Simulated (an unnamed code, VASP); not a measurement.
# BeGa23O36: VASP beside the unnamed code, part 2 of 2

Wanted: the spread between two codes on one cell, functional and k mesh.  The structure shown is the end of the VASP relaxation below.

VASP 6.6.1 and the unnamed code.

So far: Set-up; VASP: relaxation, PBEsol.

### Step 3. The unnamed code: single point, PBEsol

Level of this step: the unnamed code beside VASP: Kohn-Sham DFT, plane waves, PBEsol (unnamed code).

The unnamed code runs on its default PAW (the set named soft_2) files.

The same cell, functional, mesh and smearing now go to the unnamed code, which takes its cutoff from its data sets.

input.yaml reads:

```yaml
crystal:
  lattice:
    - [4.77918845, 1.53540418, 5.69890877]
    - [14.33756536, -4.60621255, 17.09672631]
    - [12.34925815, 0.0, 0.01287057]
  atoms:
    - { symbol: Be, position: [0.38300804, 0.12611872, 0.9805231] }
    - { symbol: Ga, position: [0.35541954, 0.44088551, 0.00077524] }
    - { symbol: Ga, position: [0.84451784, 0.27997371, 0.49832518] }
    - { symbol: Ga, position: [0.32266788, 0.7851001, 0.00063212] }
    - { symbol: Ga, position: [0.84285827, 0.6134572, 0.49873533] }
    - { symbol: Ga, position: [0.84052589, 0.94777441, 0.49865528] }
    - { symbol: Ga, position: [0.15663746, 0.05300808, 0.50115175] }
    - { symbol: Ga, position: [0.15994619, 0.38523239, 0.50169549] }
    - { symbol: Ga, position: [0.67287916, 0.21642992, 0.00216643] }
    - { symbol: Ga, position: [0.15812828, 0.71928898, 0.50218643] }
    - { symbol: Ga, position: [0.6601862, 0.55201299, 0.00040331] }
    - { symbol: Ga, position: [0.6504523, 0.89040767, 0.00195794] }
    - { symbol: Ga, position: [0.10072007, 0.03396562, 0.8084668] }
    - { symbol: Ga, position: [0.10651639, 0.36517899, 0.80849534] }
    - { symbol: Ga, position: [0.59963092, 0.20140808, 0.30673265] }
    - { symbol: Ga, position: [0.09700078, 0.7005925, 0.80895205] }
    - { symbol: Ga, position: [0.60252137, 0.53411102, 0.30567123] }
    - { symbol: Ga, position: [0.60578201, 0.86635358, 0.30591366] }
    - { symbol: Ga, position: [0.39527252, 0.13149071, 0.7006951] }
    - { symbol: Ga, position: [0.40130652, 0.46552928, 0.69191223] }
    - { symbol: Ga, position: [0.90647563, 0.29575052, 0.1880462] }
    - { symbol: Ga, position: [0.39824641, 0.79943261, 0.69162921] }
    - { symbol: Ga, position: [0.89810616, 0.63276676, 0.19184867] }
    - { symbol: Ga, position: [0.88791875, 0.96818425, 0.18957952] }
    - { symbol: O, position: [0.37200546, 0.12282104, 0.12279814] }
    - { symbol: O, position: [0.36718077, 0.4570078, 0.13290145] }
    - { symbol: O, position: [0.87919508, 0.29017423, 0.62881705] }
    - { symbol: O, position: [0.37020688, 0.78913131, 0.13338274] }
    - { symbol: O, position: [0.87575271, 0.62354421, 0.62945625] }
    - { symbol: O, position: [0.86901069, 0.95906978, 0.63036641] }
    - { symbol: O, position: [0.12788215, 0.04193951, 0.36987539] }
    - { symbol: O, position: [0.12144685, 0.37623065, 0.37305568] }
    - { symbol: O, position: [0.63450337, 0.21019438, 0.86602477] }
    - { symbol: O, position: [0.12790232, 0.70682406, 0.37417994] }
    - { symbol: O, position: [0.62944713, 0.54318324, 0.86564389] }
    - { symbol: O, position: [0.62803314, 0.87572413, 0.8695081] }
    - { symbol: O, position: [0.21963914, 0.07299669, 0.60738957] }
    - { symbol: O, position: [0.22337329, 0.40550447, 0.60703326] }
    - { symbol: O, position: [0.67575643, 0.25065434, 0.11163985] }
    - { symbol: O, position: [0.21714114, 0.74046938, 0.60784278] }
    - { symbol: O, position: [0.7187833, 0.57258324, 0.10695895] }
    - { symbol: O, position: [0.75105121, 0.89250902, 0.11100107] }
    - { symbol: O, position: [0.28027294, 0.09216682, 0.8968356] }
    - { symbol: O, position: [0.28000674, 0.4279604, 0.89065021] }
    - { symbol: O, position: [0.78443037, 0.25909433, 0.39049162] }
    - { symbol: O, position: [0.28380001, 0.75974863, 0.8904515] }
    - { symbol: O, position: [0.78014611, 0.59332211, 0.39305009] }
    - { symbol: O, position: [0.77742105, 0.92754265, 0.39163595] }
    - { symbol: O, position: [0.44420797, 0.14769952, 0.38878101] }
    - { symbol: O, position: [0.44475442, 0.48114915, 0.38810864] }
    - { symbol: O, position: [0.97878575, 0.30167959, 0.89705419] }
    - { symbol: O, position: [0.4436023, 0.81433302, 0.39070673] }
    - { symbol: O, position: [0.94105279, 0.6473241, 0.89255771] }
    - { symbol: O, position: [0.90795975, 0.99214404, 0.89653435] }
    - { symbol: O, position: [0.05166982, 0.01764296, 0.11372065] }
    - { symbol: O, position: [0.05690315, 0.35061745, 0.1058004] }
    - { symbol: O, position: [0.55584561, 0.18483826, 0.61248999] }
    - { symbol: O, position: [0.05667594, 0.6848853, 0.10712459] }
    - { symbol: O, position: [0.55710652, 0.51811277, 0.61533829] }
    - { symbol: O, position: [0.55447609, 0.85204141, 0.61360268] }
total_charge: -1
hamiltonian:
  xc: pbesol
  pseudopotentials: { kind: paw }
kpoints:
  mp_grid: { grid: [4, 2, 1] }
scf:
  occupations: { method: gaussian, width: 0.05 }
  n_extra_bands: 19
output:
  forces: true
  eigenvalues: true
  write_density: true
  write_potential: true
  elf: true
  volumetric_format: npy
```

On the command line:

```bash
> dft run input.yaml --threads 8 --pin off --max-ram 18432MiB --backend cpu --events-out ev --progress --plain --runs-dir out
```

Numbers of over 12 decimals in the logs are rounded to 6 here.

Output:

```text
basis.fft_grid_basis auto: the FFT boxes are laid along the combinations [[1, 0, 0], [-3, 1, 0], [-1, 0, 1]] of the cell's own vectors, 7.594, 9.212 and 9.591 Å long. The dense box has 54×64×72 points. Along the cell's own vectors, as sized, it would have 54×160×90, 3.12 times as many. basis.fft_grid_basis: typed keeps the cell's own vectors: state it where this run's energies or levels are differenced outside the en [...]
scf.n_extra_bands = 19 over 259 filled bands (N_el = 518.0): the run solves 278 bands
Engine: dft, aarch64-unknown-linux-gnu
Pseudopotentials: kind: paw
Pseudopotential: Be, paw, valence charge 2, recommended cutoff 420 eV (normal), Be.paw
Pseudopotential: Ga, paw, valence charge 13, recommended cutoff 420 eV (normal), Ga.paw
Pseudopotential: O, paw, valence charge 6, recommended cutoff 420 eV (normal), O.paw
Functional definition: PBEsol
  exchange = pbesol_x
  correlation = pbesol_c
Crystal: 60 atoms, lattice volume = 647.779 Å³
Basis set: ecut = 420 eV, 12649 PW (Γ), FFT grids on a1, −3a1+a2, −a1+a3, exchange–correlation on 108×128×144 points (8 copies of the dense FFT grid, shifted against one another)
Bands: 278, of which v1, the nominal top of the filled ones, is band 259 counted from 1 (258 counted from 0)
Symmetry: 1 space group operations
Space group: P1 (ITA 1), of the structure as read, at distance tolerance 8.7e-5 Å
k-points: 6 of 8 (time reversal used)
Non-local potential: Be, projectors of the file, l = 0: 2, l = 1: 2, l = 2: 1
Non-local potential: Ga, projectors of the file, l = 0: 2, l = 1: 2, l = 2: 3, l = 3: 1
Non-local potential: O, projectors of the file, l = 0: 2, l = 1: 2, l = 2: 1
PAW form: soft (Blöchl's): semilocal exchange-correlation on the pseudo side does not see the compensation charge
PAW frozen core: Be, regenerated for the run's functional, and the local potential with it (the file was generated under x = pbe(κ = 0.804, μ = 0.219515), c = pbe(β = 0.066725))
PAW frozen core: Ga, regenerated for the run's functional, and the local potential with it (the file was generated under x = pbe(κ = 0.804, μ = 0.219515), c = pbe(β = 0.066725))
PAW frozen core: O, regenerated for the run's functional, and the local potential with it (the file was generated under x = pbe(κ = 0.804, μ = 0.219515), c = pbe(β = 0.066725))
PAW one-centre angular grid: Be, 110 points (default); XC on 64 Gauss nodes
PAW one-centre angular grid: Ga, 590 points (default); XC on 64 Gauss nodes
PAW one-centre angular grid: O, 110 points (default); XC on 64 Gauss nodes
Initial density: superposition of atomic densities (neutral atoms scaled as one to the charged cell's electrons: chi_scale 0, normalization atom), corrected by the library's trained network
Initial wavefunctions: pseudopotential atomic-orbital guess
Functional: x = pbesol(κ = 0.804, μ = 0.123457), c = pbesol(β = 0.046)
SCF iter   1: F=—  HF=-106389.230527 eV  |F-HF|=—  |Δ(HF+E_count)|=         —  Δρ=2.06e-2  dr2=1.84e0  ethr=1.77e-3  ⟨swp⟩=5.3  Hψ=6039  notcnv=0  defer=17
preconditioner: auto → Resta (q_TF=auto, 2.629 Å⁻¹)  ε∞=6.1  [insulator: Δε(μ)=1.809 eV  Ē_g=14.771 eV  σ=0.050 eV  W_gap=1.00  n_scr=188 (ndim 8)  ℏωp=33.2 eV  f_vac=0.017  D(μ)=0.00/eV (n_scr^D=0)  ε∞_Penn≈6.1]
SCF iter   2: F=—  HF=-106388.654101 eV  |F-HF|=—  |Δ(HF+E_count)|=   5.76e-1  Δρ=4.03e-3  dr2=7.74e-2  ethr=3.55e-4  ⟨swp⟩=3.0  Hψ=3664  notcnv=0  defer=80
SCF iter   3: F=—  HF=-106388.634668 eV  |F-HF|=—  |Δ(HF+E_count)|=   1.94e-2  Δρ=1.90e-3  dr2=2.23e-2  ethr=1.49e-5  ⟨swp⟩=1.0  Hψ=1588  notcnv=0  defer=80
SCF iter   4: F=—  HF=-106388.631229 eV  |F-HF|=—  |Δ(HF+E_count)|=   3.44e-3  Δρ=5.24e-4  dr2=1.33e-3  ethr=4.31e-6  ⟨swp⟩=2.0  Hψ=2403  notcnv=0  defer=80
SCF iter   5: F=—  HF=-106388.631969 eV  |F-HF|=—  |Δ(HF+E_count)|=   7.41e-4  Δρ=4.24e-4  dr2=9.28e-4  ethr=2.57e-7  ⟨swp⟩=2.0  Hψ=3142  notcnv=0  defer=80
SCF iter   6: F=—  HF=-106388.631737 eV  |F-HF|=—  |Δ(HF+E_count)|=   2.32e-4  Δρ=6.28e-5  dr2=2.15e-5  ethr=1.79e-7  ⟨swp⟩=2.0  Hψ=3106  notcnv=0  defer=80
SCF iter   7: F=—  HF=-106388.631402 eV  |F-HF|=—  |Δ(HF+E_count)|=   3.35e-4  Δρ=2.60e-5  dr2=3.75e-6  ethr=4.15e-9  ⟨swp⟩=2.0  Hψ=3132  notcnv=0  defer=80
SCF iter   8: F=—  HF=-106388.631403 eV  |F-HF|=—  |Δ(HF+E_count)|=   7.95e-7  Δρ=1.63e-5  dr2=1.43e-6  ethr=7.25e-10  ⟨swp⟩=2.0  Hψ=3142  notcnv=0  defer=80
SCF iter   9: F=-106388.631403 eV  HF=-106388.631403 eV  |F-HF|=2.25e-8  |Δ(HF+E_count)|=   2.89e-7  Δρ=2.96e-6  dr2=5.55e-8  ethr=1.93e-11  ⟨swp⟩=11.0  Hψ=13044  notcnv=0
SCF 1 converged in 9 iterations: F = -106388.631403 eV  dr2 = 5.55e-8
  greatest PAW one-centre occupation: 0.998 electrons in one spin orbital (limit 2), on the Ga atom at site 1 (counted from 0), in its partial waves of l = 2
SCF converged after 9 iterations
Free energy (F): -106388.631403 eV
Harris-Foulkes:  -106388.631403 eV  (|F-HF|=2.25e-8)
Internal energy: -106388.631403 eV  (E = F + TS)
E sigma→0 (E₀):  -106388.631403 eV
Fermi energy:    8.496077 eV
--- Per-component energies (eV) ---
  E_band       = -909.917424
  E_kinetic    = 8979.542029
  E_local      = -54238.469706  (includes V_loc(G=0)·N_el)
  E_nonlocal   = 11725.147787
  E_hartree    = 24201.132335
  E_xc         = -4179.269238
  E_vxc        = -4681.520072  (∫ρ·V_xc dr)
  E_paw        = -50589.007917  (= ΣΔE_a)
  E_vpaw       = -11096.973071  (= ΣTr[D̂ρ^β])
  E_aug_tail   = 0.085904  (compensation charges beyond the density's cutoff)
  E_ewald      = -42308.920983
  E_core_change = 21.128386  (= ΣΔE_core)
  E_smearing   = -0.000000  (= −TS)
  E_closure    = -0.000000  (closes the sum)
  E_deformation_potential = -16.422898  (in the stress; not in F)
  Σ components = -106388.631403   (vs F -106388.631403, Δ=0.00e0)
--- Forces (eV/Å), atoms counted from 1 ---
  atom   1  Be     0.02320127    -0.00535142     0.08368590
  atom   2  Ga     0.09448937     0.08998339     0.05131899
  atom   3  Ga     0.04277046     0.01550356     0.20308136
  atom   4  Ga     0.08669913    -0.07582752     0.07143443
  atom   5  Ga     0.03999220    -0.01829785     0.20549023
  atom   6  Ga     0.05162299    -0.01365962     0.20782720
  atom   7  Ga    -0.06320866    -0.00366269    -0.19771217
  atom   8  Ga    -0.05514599     0.00989044    -0.20406342
  atom   9  Ga     0.07420657     0.07663494    -0.07887654
  atom  10  Ga    -0.08052408    -0.00300030    -0.17503265
  atom  11  Ga    -0.02033679    -0.00332744    -0.21910964
  atom  12  Ga     0.07448783    -0.08965426    -0.07544467
  atom  13  Ga     0.14526639    -0.02187790    -0.05085965
  atom  14  Ga     0.11858550     0.01571380    -0.06835598
  atom  15  Ga    -0.01567321    -0.02509765     0.03213176
  atom  16  Ga     0.14241071    -0.00257712    -0.05771233
  atom  17  Ga     0.09962143     0.00543876    -0.04132382
  atom  18  Ga    -0.00742004     0.01380719     0.01228512
  atom  19  Ga    -0.05845190     0.00122180     0.00123500
  atom  20  Ga    -0.07995660     0.03056094     0.04873834
  atom  21  Ga    -0.09136278    -0.04965184     0.07751465
  atom  22  Ga    -0.07469786    -0.03811271     0.02454007
  atom  23  Ga    -0.10606926     0.00638597     0.07536233
  atom  24  Ga    -0.08611658     0.04133163     0.09999488
[...]
atom  53  O      0.17980279    -0.00001252     0.31546363
  atom  54  O      0.15747867     0.10466500     0.38158166
  atom  55  O     -0.21735740    -0.01484500    -0.25228191
  atom  56  O     -0.17806813    -0.04678625    -0.27087342
  atom  57  O     -0.19812876     0.00868978    -0.20050533
  atom  58  O     -0.18826837     0.05817169    -0.29998932
  atom  59  O     -0.24624841    -0.00308044    -0.26468929
  atom  60  O     -0.22414891     0.00384431    -0.24141654
  max |Σ_I F_I| component: 1.06e-5 eV/Å
--- Band table (eV; the first three rows and the last of 6) ---
  k-point 0: bands = [... 255 lower, 7.2605, 7.2724, 7.4211, 7.5212, 9.4709, 12.2046, 12.3034, 12.6282, ... 15 higher]
  k-point 1: bands = [... 255 lower, 7.3121, 7.4009, 7.4312, 7.5160, 10.7643, 10.8745, 12.6316, 12.7038, ... 15 higher]
  k-point 2: bands = [... 255 lower, 7.2790, 7.3157, 7.3676, 7.4436, 10.9081, 11.8000, 11.8793, 12.3297, ... 15 higher]
  k-point 5: bands = [... 255 lower, 7.2057, 7.2489, 7.3111, 7.3774, 11.6168, 11.7221, 11.9245, 11.9505, ... 15 higher]
```

Wall time 53 s (8 threads of Arm Neoverse N1, shared host); peak memory 4 GiB; 6.9 min of CPU time.

### Step 4. Side by side

Known differences besides the PAW data sets themselves: the data sets hold 518 valence electrons in the unnamed code (default PAW (the set named soft_2) files) and 288 in VASP; the cutoff is 420 eV in the unnamed code and 400 eV in VASP (PREC = Normal, projectors in real space); the unnamed code makes its cores anew for this functional, VASP keeps those of its PBE data sets; VASP leaves aspherical gradient terms in its spheres out (LASPH is not set), the unnamed code keeps them. Total energies have different zeros and are not compared.

Both answers:

| quantity | unnamed code | VASP | difference |
| --- | --- | --- | --- |
| gap on the k mesh (eV) | 1.950 | 1.956 | -0.007 |

At this near-relaxed geometry the largest component of a force difference is 501 meV/Å.

### Step 5. Looking for the cause

The difference is large enough to ask for its cause, so further runs change the set-up of one program at a time, as the table lists.

```csv
run,r.m.s. force difference (meV/Å)
as above,164
"cores kept as stored, as VASP does, whose cores stay as stored",162
```

The further unnamed-code run took 38 s on 8 threads of Arm Neoverse N1, shared host.

### Step 6. Summary of results

| Quantity | Value |
| --- | --- |
| r.m.s. force difference (single point, PBEsol) | 164 meV/Å |

In words: The r.m.s. force difference is 164 meV/Å (single point, PBEsol), beyond the 12 meV/Å picked in this series as the mark of a large difference. For single point, PBEsol: no further run halves the r.m.s. force difference; only the unnamed code's side was varied. 2 further runs on this material are not shown. Differences of this kind measure data sets and numerical settings, not the functional's error against experiment.

[Lines on the potential files, build, host, timing and source positions are cut from VASP's logs without a mark.]

[Logs are printed without paths, hosts, clocks, repeated set-up lines and the standing remarks that a program may print on its own settings, such as how far it seeks lower states.]

[Hosts, paths, dates, database ids (printed as entryN), source tags and the programs' standing remarks are cut or masked in the printed files.]
